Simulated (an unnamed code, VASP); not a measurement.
# AlN: VASP beside the unnamed code, part 2 of 2

Aim: how closely do two programs agree when they are given the same cell, functional and k mesh? The cell is taken from a series of runs on this material, whose earlier steps may have relaxed, scaled, displaced or heated it; both programs get it as it stands.

VASP 6.6.1 and the unnamed code.

So far: The structure; VASP: relaxation of cell and atoms, LDA; the unnamed code: relaxation of cell and atoms, LDA; Comparison.

## 5. VASP: zone-centre phonons, LDA

Level of this step: LDA; plane waves and PAW (Al, N) (VASP).

Second derivatives magnify differences that forces hide, and they need a tight electronic threshold.

Input file INCAR:

```
SYSTEM = AlN
PREC = Accurate
ENCUT = 600
EDIFF = 1E-08
NELM = 120
ISMEAR = 0
SIGMA = 0.01
LREAL = .FALSE.
ALGO = Normal
GGA = CA
NBANDS = 10
LORBIT = 11
LWAVE = .FALSE.
LCHARG = .FALSE.
ISIF = 2
IBRION = 8
LEPSILON = .TRUE.
LASPH = .TRUE.
GGA_COMPAT = .FALSE.
EFERMI = MIDGAP
KPAR = 2
```

Input file POSCAR:

```
AlN
1.0
   -2.0040468444      0.0000000000      2.0040468444
    0.0000000000      2.0040468444      2.0040468444
   -2.0040468444      2.0040468444      0.0000000000
Al N
1 1
Direct
    0.5000000000      0.5000000000      0.5000000000
    0.0000000000      0.0000000000      0.0000000000
```

Input file KPOINTS:

```
Automatic mesh
0
Gamma
8 8 8
0 0 0
```

PAW data sets: Al and N (LDA family, release 64).

The run is started by

```console
$ mpirun -np 2 vasp_std
```

Numbers of over 12 decimals in the logs are rounded to 6 here.

Output:

```text
[... set-up lines as in an earlier step ...]
 entering main loop
       N       E                     dE             d eps       ncg     rms          rms(c)
DAV:   1     0.680038923440E+01    0.68004E+01   -0.44569E+03   580   0.820E+02
DAV:   2    -0.174705739421E+02   -0.24271E+02   -0.23131E+02   732   0.125E+02
DAV:   3    -0.181328307459E+02   -0.66226E+00   -0.66005E+00   696   0.171E+01
DAV:   4    -0.181346056427E+02   -0.17749E-02   -0.17748E-02   666   0.109E+00
[...]
DAV:  10    -0.162307134051E+02   -0.94862E-06   -0.12650E-05   624   0.302E-02    0.206E-02
DAV:  11    -0.162307132221E+02    0.18300E-06   -0.19744E-07   700   0.423E-03    0.444E-03
DAV:  12    -0.162307132163E+02    0.57738E-08   -0.18276E-08   556   0.953E-04
   1 F= -.16230713E+02 E0= -.16230713E+02  d E =0.000000E+00
 Linear response reoptimize wavefunctions to high precision
DAV:   1    -0.162307132164E+02   -0.60936E-10   -0.49747E-10   424   0.167E-04
 Linear response G [H, r] |phi>, progress :
  Direction:   1
       N       E                     dE             d eps       ncg     rms
[...]
RMM:   9    -0.488336118361E-02   -0.24642E-08   -0.59871E-11  1931   0.761E-06    0.460E-07
 first order change of Fermi-energy   0.64011E-05
 force on displaced ion       1 direction 1 :  -8.049   0.000   0.000
 Born effective charge ion    1 direction 1 :   2.933   0.000   0.000
 Linear response progress:
  Degree of freedom:   2/  2
       N       E                     dE             d eps       ncg     rms          rms(c)
RMM:   1    -0.228850428934E+00   -0.22885E+00    0.19040E-01  2255   0.321E+00
RMM:   2    -0.230529853391E+00   -0.16794E-02   -0.19343E-03  1826   0.375E-01    0.184E-01
RMM:   3    -0.231461961595E+00   -0.93211E-03   -0.56602E-04  1668   0.172E-01    0.931E-02
RMM:   4    -0.233406792160E+00   -0.19448E-02   -0.49115E-04  1680   0.157E-01    0.224E-02
[...]
RMM:   9    -0.233487104952E+00    0.15389E-06   -0.21717E-11  2053   0.168E-05    0.124E-06
RMM:  10    -0.233487130710E+00   -0.25758E-07   -0.39226E-10  1763   0.594E-06    0.449E-07
RMM:  11    -0.233487130894E+00   -0.18387E-09   -0.13260E-08  1318   0.502E-06    0.109E-07
 first order change of Fermi-energy  -0.85090E-03
 force on displaced ion       2 direction 1 :  -8.051   0.000   0.000
 Born effective charge ion    2 direction 1 :  -2.945   0.000   0.000
 Born effective charges drift removed
 Linear response finished
```

From OUTCAR (step 5):

```text
  Total        0.1136129      0.1136129      0.1136129      0.0000000     -0.0000000     -0.0000000
  in kB       11.3079706     11.3079706     11.3079706      0.0000000     -0.0000000     -0.0000000
  external PRESSURE =      11.3079706 kB  Pullay stress =       0.0000000 kB

 POSITION                                       TOTAL-FORCE (eV/Angst)
 -----------------------------------------------------------------------------------
     -2.00405      2.00405      2.00405        -0.000000      0.000000      0.000000
      0.00000      0.00000      0.00000         0.000000     -0.000000     -0.000000
 -----------------------------------------------------------------------------------
    total drift:                                0.000000      0.000000     -0.000000

 MACROSCOPIC STATIC DIELECTRIC TENSOR (including local field effects in DFT)
 ------------------------------------------------------
           5.055059     0.000000     0.000000
           0.000000     5.055059     0.000000
           0.000000     0.000000     5.055059
 ------------------------------------------------------

 MACROSCOPIC STATIC DIELECTRIC TENSOR IONIC CONTRIBUTION
 ------------------------------------------------------
          12.060244     0.000000     0.000000
           0.000000    12.060244     0.000000
           0.000000     0.000000    12.060244
 ------------------------------------------------------

[... 1 part as in an earlier step ...]

[... 1 further part left out ...]
```

## 6. The unnamed code: zone-centre phonons, LDA

The same cell, functional (in two slightly different forms) and mesh now go to the unnamed code, which takes its cutoff from its data sets.

The cell is taken from a series of runs on this material, whose earlier steps may have relaxed, scaled, displaced or heated it; both programs get it as it stands.

Input file input.yaml:

```yaml
crystal:
  lattice:
    - [-2.0040468444, 0.0, 2.0040468444]
    - [0.0, 2.0040468444, 2.0040468444]
    - [-2.0040468444, 2.0040468444, 0.0]
  atoms:
    - { symbol: Al, position: [0.5, 0.5, 0.5] }
    - { symbol: "N", position: [0.0, 0.0, 0.0] }
kpoints:
  mp_grid: { grid: [8, 8, 8] }
hamiltonian:
  xc: lda
scf:
  occupations: { method: fixed }
output:
  eigenvalues: true
phonons:
  method: dfpt
  dielectric: true
  rigid_motions: translations
  qmesh: [4, 4, 4]
  temperatures: { t_max: 1000, t_step: 50 }
  qpath:
    path:
      - [[0.0, 0.0, 0.0], [0.0, 0.5, 0.5], [0.0, 0.625, 0.375]]
      - [[-0.375, 0.375, 0.0], [0.0, 0.0, 0.0], [0.0, 0.5, 0.0], [-0.25, 0.5, 0.25], [0.0, 0.5, 0.5]]
    npoints: 10
```

The run is started by

```console
$ dft run input.yaml --threads 2 --pin off --max-ram 4096MiB --backend cpu --events-out ev --progress --plain --runs-dir out
```

Output:

```text
[...]
Crystal: 2 atoms, lattice volume = 16.097 Å³
Basis set: ecut = 420 eV, 331 PW (Γ), exchange–correlation on 40×40×40 points (8 copies of the dense FFT grid, shifted against one another)
Bands: 8, of which v1, the nominal top of the filled ones, is band 4 counted from 1 (3 counted from 0)
Symmetry: 48 space group operations
k-points: 59 of 512 (irreducible under 8 space group operations, time reversal used)
[...]
largest difference from the sums on the solved wave vectors: F 6.20e-3 eV, S 1.04e-5 and C_V 3.91e-6 eV/K
  zero-point energy: 0.186220 eV/cell   skipped modes (ω ≤ 0): 3   left out of the sums: 2.28e-5 of the cell's modes: C_V's classical limit lies that fraction below 3 k_B per atom; for a crystal, a wire or a layer, F and S can be off by more, and a phonons.interpolated_qmesh denser along its periods is the remedy for the sampling
[key lines of the parts left out:]
SCF converged after 7 iterations
Free energy (F): -889.662335 eV
Fermi energy:    11.314494 eV
```

It took 46 s on 2 threads of Arm Neoverse N1, shared host; peak memory 0.47 GiB.

## 7. Comparison

What differs besides the data sets and the points named for the pairs above, as far as they apply: fixed occupations in the unnamed code, narrow Gaussian smearing in VASP; VASP's run holds the zone centre alone; VASP's response is taken on the typed mesh, the unnamed code refines its own for the field response alone. Total energies have different zeros and are not compared.

Compared:

```
                                     quantity  unnamed  VASP  difference
                                        ε∞ xx    5.03   5.06     -0.48 %
                                        ε∞ yy    5.03   5.06     -0.48 %
                                        ε∞ zz    5.03   5.06     -0.48 %
Born charge of Al1 (mean of the diagonal) (e)    2.95   2.94       +0.01
 Born charge of N2 (mean of the diagonal) (e)   -2.95  -2.94       -0.01
                   optical mode 1 to 3 (cm⁻¹)   479.8  487.3     -1.56 %
```

Modes are paired by rising frequency, not by their patterns, so a pair may set unlike modes beside each other; they are those without the splitting of longitudinal modes.

## 8. Outcome

```json
{
 "difference in volume (relaxation of cell and atoms, LDA)": "-0.19 %",
 "r.m.s. difference of the optical zone-centre modes, each program's sorted by frequency (zone-centre phonons, LDA)": "7.6 cm⁻¹",
 "difference in optical mode 1 to 3 (zone-centre phonons, LDA)": "-1.6 %"
}
```

The difference in volume is -0.19 % (relaxation of cell and atoms, LDA), within the 1.2 % picked in this series as the mark of a large difference, as far as the stopping tolerances let one tell. Among the rows given in per cent, the largest difference of the zone-centre phonons, LDA pair is in optical mode 1 to 3, -1.6 %. 1 further pair of this series is not shown here. Such differences can come from data sets, numerical settings and the points named under the comparisons, not from the functional's error against experiment.

[Lines on the potential files, build, host, timing and source positions are cut from VASP's logs without a mark.]

[Logs are printed without paths, hosts, clocks, repeated set-up lines and the standing remarks that a program may print on its own settings, such as how far it seeks lower states.]

[Hosts, paths, dates, database ids (printed as entryN), source tags and the programs' standing remarks are cut or masked in the printed files.]

[VASP runs that did not converge can be left out without a line of their own.]
